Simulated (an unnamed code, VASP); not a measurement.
# Cross-check of GeS between VASP and the unnamed code, part 2 of 2

One calculation is typed for both programs; each brings its own data sets. How far apart do they land? Of the first pair: The structure shown is the start of the unnamed-code relaxation below; VASP solves that cell, so the two are compared at the walk's first step.

VASP 6.6.1 and the unnamed code.

So far: The starting structure; the unnamed code: relaxation, PBE with D3(BJ); VASP: single point, PBE with D3(BJ), start cell, pair 1.

## Step 3: VASP: single point, PBE with D3(BJ), start cell, pair 1 (continued)

Level of this step: PBE with D3(BJ); plane waves and PAW (S, Ge_d) (VASP).

Numbers of over 12 decimals in the logs are rounded to 6 here.

From OUTCAR (step 3):

```text
ion  position               nearest neighbor table
   1  0.850  0.250  0.494-   7 2.44   8 2.44   8 2.44
   2  0.650  0.750  0.994-   8 2.44   7 2.44   7 2.44
   3  0.350  0.250  0.006-   5 2.44   6 2.44   6 2.44
   4  0.150  0.750  0.506-   6 2.44   5 2.44   5 2.44
   5  0.124  0.250  0.133-   3 2.44   4 2.44   4 2.44
   6  0.376  0.750  0.633-   4 2.44   3 2.44   3 2.44
   7  0.624  0.250  0.367-   1 2.44   2 2.44   2 2.44
   8  0.876  0.750  0.867-   2 2.44   1 2.44   1 2.44

  LATTYP: Found a simple orthorhombic cell.
 ALAT       =     3.6525260000
 B/A-ratio  =     1.1704669590
 C/A-ratio  =     2.8764728848

 Subroutine GETGRP returns: Found  8 space group operations
 (whereof  2 operations were pure point group operations)

The static configuration has the point symmetry S_2 .
 The point group associated with its full space group is D_2h.

 Found    196 irreducible k-points:

   k-points           NKPTS =    196   k-points in BZ     NKDIM =    196   number of bands    NBANDS=     49

   dimension x,y,z NGX =    70 NGY =   24 NGZ =   28
   dimension x,y,z NGXF=   140 NGYF=   48 NGZF=   56

   ENCUT  =  410.0 eV  30.13 Ry    5.49 a.u.  17.35  6.03  7.06*2*pi/ulx,y,z

   NELECT =      80.0000    total number of electrons

 k-points in reciprocal lattice and weights: Automatic mesh
   0.00000000  0.00000000  0.00000000       0.001
   0.16666667  0.00000000  0.00000000       0.002
   0.33333333  0.00000000  0.00000000       0.002
   0.50000000  0.00000000  0.00000000       0.001
   0.00000000  0.08333333  0.00000000       0.002
   0.16666667  0.08333333  0.00000000       0.005
   0.33333333  0.08333333  0.00000000       0.005
   0.50000000  0.08333333  0.00000000       0.002
   0.00000000  0.16666667  0.00000000       0.002
[...]
0.33333333  0.50000000  0.50000000       0.002
   0.50000000  0.50000000  0.50000000       0.001

 average (electrostatic) potential at core
       1 -86.5269       2 -86.5269       3 -86.5269       4 -86.5268       5 -74.0597
       6 -74.0597       7 -74.0597       8 -74.0597

 E-fermi :   5.5687

 k-point     1 :       0.0000    0.0000    0.0000
  band No.  band energies     occupation
    ...
     36       2.8957      2.00000
     37       3.3107      2.00000
     38       4.1047      2.00000
     39       4.1894      2.00000
     40       4.9107      2.00000
     41       6.1177      0.00000
     42       7.6628      0.00000
     43       7.7901      0.00000
     44       8.0788      0.00000
     45       8.2250      0.00000
    ...

 k-point     2 :       0.1667    0.0000    0.0000
  band No.  band energies     occupation
    ...
     36       2.8563      2.00000
     37       3.2805      2.00000
     38       3.8065      2.00000
     39       4.2576      2.00000
     40       4.8794      2.00000
     41       6.4578      0.00000
     42       7.5864      0.00000
     43       7.7046      0.00000
     44       8.0644      0.00000
     45       8.3479      0.00000
    ...

 k-point     3 :       0.3333    0.0000    0.0000
  band No.  band energies     occupation
    ...
     36       2.9299      2.00000
     37       3.1952      2.00000
     38       3.2847      2.00000
     39       4.4179      2.00000
     40       4.7793      2.00000
     41       7.0931      0.00000
     42       7.4922      0.00000
     43       7.5767      0.00000
     44       7.9375      0.00000
     45       8.6105      0.00000
    ...

 Edisp (eV)   -2.62340

  Total       2.26116     2.30847     2.26699     0.00000     0.00000     0.00000
  in kB      22.08220    22.54423    22.13918     0.00000     0.00000     0.00000
  external pressure =       22.26 kB  Pullay stress =        0.00 kB

  energy-cutoff  :      410.00
  volume of cell :      164.06
      direct lattice vectors                 reciprocal lattice vectors
    10.506392000  0.000000000  0.000000000     0.095180153  0.000000000  0.000000000
     0.000000000  3.652526000  0.000000000     0.000000000  0.273783130  0.000000000
     0.000000000  0.000000000  4.275161000     0.000000000  0.000000000  0.233909319

 POSITION                                       TOTAL-FORCE (eV/Angst)
 -----------------------------------------------------------------------------------
      8.93434      0.91313      2.10995         0.058548      0.000000     -0.063866
      6.82525      2.73939      4.24753        -0.058548      0.000000     -0.063866
      3.68114      0.91313      0.02763         0.058548      0.000000      0.063866
      1.57205      2.73939      2.16521        -0.058548      0.000000      0.063866
      1.30030      0.91313      0.56738        -0.092659      0.000000     -0.075320
      3.95290      2.73939      2.70497         0.092659      0.000000     -0.075320
      6.55349      0.91313      1.57020        -0.092659      0.000000      0.075320
      9.20610      2.73939      3.70778         0.092659      0.000000      0.075320
 -----------------------------------------------------------------------------------
    total drift:                                0.000819      0.001044     -0.000075

  FREE ENERGIE OF THE ION-ELECTRON SYSTEM (eV)
  ---------------------------------------------------
  free  energy   TOTEN  =       -39.2021950953 eV

  energy  without entropy=      -39.2021950953  energy(sigma->0) =      -39.20219510

 total charge
# of ion       s       p       d       tot
------------------------------------------
    1        1.354   2.345   0.000   3.699
    2        1.354   2.345   0.000   3.699
    3        1.354   2.345   0.000   3.699
    4        1.354   2.345   0.000   3.699
    5        1.310   0.807  10.041  12.158
    6        1.310   0.807  10.041  12.158
    7        1.310   0.807  10.041  12.158
    8        1.310   0.807  10.041  12.158
--------------------------------------------------
tot         10.656  12.607  40.165  63.429

[... 3 further parts left out ...]
```

The run ends at a pressure of 2.23 GPa, with forces up to 0.12 eV/Å.

## Step 4: Side by side

Known differences besides the potentials themselves: the cutoff is 420 eV in the unnamed code and 410 eV in VASP. Total energies have different zeros and are not compared.

Forces (eV/Å; atoms numbered as in POSCAR):

| atom | unnamed code x, y, z | VASP x, y, z |
| --- | --- | --- |
| S1 | 0.059, 0.000, -0.062 | 0.059, 0.000, -0.064 |
| S2 | -0.059, 0.000, -0.062 | -0.059, 0.000, -0.064 |
| S3 | 0.059, 0.000, 0.062 | 0.059, 0.000, 0.064 |
| S4 | -0.059, 0.000, 0.062 | -0.059, 0.000, 0.064 |
| Ge5 | -0.095, 0.000, -0.072 | -0.093, 0.000, -0.075 |
| Ge6 | 0.095, 0.000, -0.072 | 0.093, 0.000, -0.075 |
| Ge7 | -0.095, 0.000, 0.072 | -0.093, 0.000, 0.075 |
| Ge8 | 0.095, 0.000, 0.072 | 0.093, 0.000, 0.075 |

The forces differ by 1.9 meV/Å r.m.s., which is 3.1 % of the r.m.s. force of 0.060 eV/Å (both taken over all components).

## Step 5: unnamed code: relaxation, PBE with D3(BJ)

This run makes the geometry at which the two programs are then compared.

The structure compared here is the end of the unnamed-code relaxation.

This is the run of step 2 again, met here at its other cell.

## Step 6: VASP: single point, PBE with D3(BJ), cell relaxed in part, pair 2

The same cell, functional, mesh and smearing now go to VASP, with its own data sets.

The input, INCAR:

```
SYSTEM = GeS
PREC = Accurate
ENCUT = 500
EDIFF = 1E-06
NELM = 120
ISMEAR = 0
SIGMA = 0.02
LREAL = .FALSE.
ALGO = Normal
GGA = PE
IVDW = 12
NBANDS = 49
LORBIT = 11
LWAVE = .FALSE.
LCHARG = .FALSE.
ISIF = 2
LASPH = .TRUE.
GGA_COMPAT = .FALSE.
EFERMI = MIDGAP
KPAR = 2
```

The input, POSCAR:

```
GeS
1.0
   10.4991197227      0.0000000000      0.0000000000
    0.0000000000      3.6719673452      0.0000000000
    0.0000000000      0.0000000000      4.2554716029
S Ge
4 4
Direct
    0.8511968277      0.2500000000      0.4931628496
    0.6488031723      0.7500000000      0.9931628496
    0.3511968277      0.2500000000      0.0068371504
    0.1488031723      0.7500000000      0.5068371504
    0.1230091605      0.2500000000      0.1295759939
    0.3769908395      0.7500000000      0.6295759939
    0.6230091605      0.2500000000      0.3704240061
    0.8769908395      0.7500000000      0.8704240061
```

The input, KPOINTS:

```
Automatic mesh
0
Gamma
6 12 12
0 0 0
```

The projector-augmented-wave data sets are S and Ge_d (PBE family, release 64).

Started as:

```console
> mpirun -np 2 vasp_std
```

What it wrote:

```text
[... set-up lines as in an earlier step ...]
 entering main loop
       N       E                     dE             d eps       ncg     rms          rms(c)
DAV:   1     0.927976591659E+03    0.92798E+03   -0.35439E+04 24278   0.358E+03
DAV:   2     0.151093671854E+03   -0.77688E+03   -0.74445E+03 19216   0.979E+02
DAV:   3    -0.219167029782E+02   -0.17301E+03   -0.16487E+03 22085   0.233E+02
DAV:   4    -0.368370287279E+02   -0.14920E+02   -0.14661E+02 23496   0.743E+01
[...]
DAV:  12    -0.365901449156E+02    0.21156E-05   -0.30329E-05 21203   0.247E-02    0.976E-03
DAV:  13    -0.365901463222E+02   -0.14066E-05   -0.80298E-06 20763   0.198E-02    0.460E-03
DAV:  14    -0.365901462924E+02    0.29788E-07   -0.10207E-06 14031   0.793E-03
   1 F= -.39208866E+02 E0= -.39208866E+02  d E =0.000000E+00
```

Hardware: 2 MPI ranks of Intel Xeon Platinum 8488C (Sapphire Rapids), shared host.

OUTCAR, selected parts (step 6):

```text
 Edisp (eV)   -2.61872

  Total       1.91992     1.89724     1.95887     0.00000    -0.00000     0.00000
  in kB      18.74968    18.52823    19.13011     0.00000    -0.00000     0.00000
  external pressure =       18.80 kB  Pullay stress =        0.00 kB

 POSITION                                       TOTAL-FORCE (eV/Angst)
 -----------------------------------------------------------------------------------
      8.93682      0.91799      2.09864        -0.001507      0.000000     -0.001335
      6.81186      2.75398      4.22638         0.001507      0.000000     -0.001335
      3.68726      0.91799      0.02910        -0.001507      0.000000      0.001335
      1.56230      2.75398      2.15683         0.001507      0.000000      0.001335
      1.29149      0.91799      0.55141         0.005281     -0.000000     -0.002133
      3.95807      2.75398      2.67914        -0.005281      0.000000     -0.002133
      6.54105      0.91799      1.57633         0.005281      0.000000      0.002133
      9.20763      2.75398      3.70406        -0.005281     -0.000000      0.002133
 -----------------------------------------------------------------------------------
    total drift:                                0.000000      0.000000      0.000000

  FREE ENERGIE OF THE ION-ELECTRON SYSTEM (eV)
  ---------------------------------------------------
  free  energy   TOTEN  =       -39.2088660726 eV

  energy  without entropy=      -39.2088660726  energy(sigma->0) =      -39.20886607

[... 1 part as in an earlier step ...]

[... 2 further parts left out ...]
[key lines of the parts left out:]
E-fermi :   5.5521
```

The run ends at a pressure of 1.88 GPa, with forces up to 0.0057 eV/Å.

## Step 7: Differences

What differs besides the data sets and the points named for the pairs above, as far as they apply: the cutoff is 420 eV in the unnamed code and 500 eV in VASP; the unnamed code's pressure holds a Pulay correction, VASP's none. Total energies have different zeros and are not compared.

Both answers:

| quantity | unnamed code | VASP | difference |
| --- | --- | --- | --- |
| pressure (GPa) | 2.00 | 1.88 | +0.11 |
| gap on the k mesh (eV) | 1.074 | 1.067 | +0.008 |

The largest component of a force difference here is 5 meV/Å. A gap on the mesh is an upper bound, since the band edges may lie between its points.

## Step 8: Summary of results

```
r.m.s. force difference (single point, PBE with D3(BJ), start cell, pair 1)                   : 1.9 meV/Å
difference in gap on the k mesh (single point, PBE with D3(BJ), cell relaxed in part, pair 2) : 0.0076 eV
```

In words: The r.m.s. force difference is 1.9 meV/Å (single point, PBE with D3(BJ), start cell, pair 1), within the 12 meV/Å picked in this series as the mark of a large difference. How closely two codes agree says nothing of how well the functional describes the real material.

[Lines on the potential files, build, host, timing and source positions are cut from VASP's logs without a mark.]

[Logs are printed without paths, hosts, clocks, repeated set-up lines and the standing remarks that a program may print on its own settings, such as how far it seeks lower states.]

[Hosts, paths, dates, database ids (printed as entryN), source tags and the programs' standing remarks are cut or masked in the printed files.]

[VASP runs that did not converge can be left out without a line of their own.]
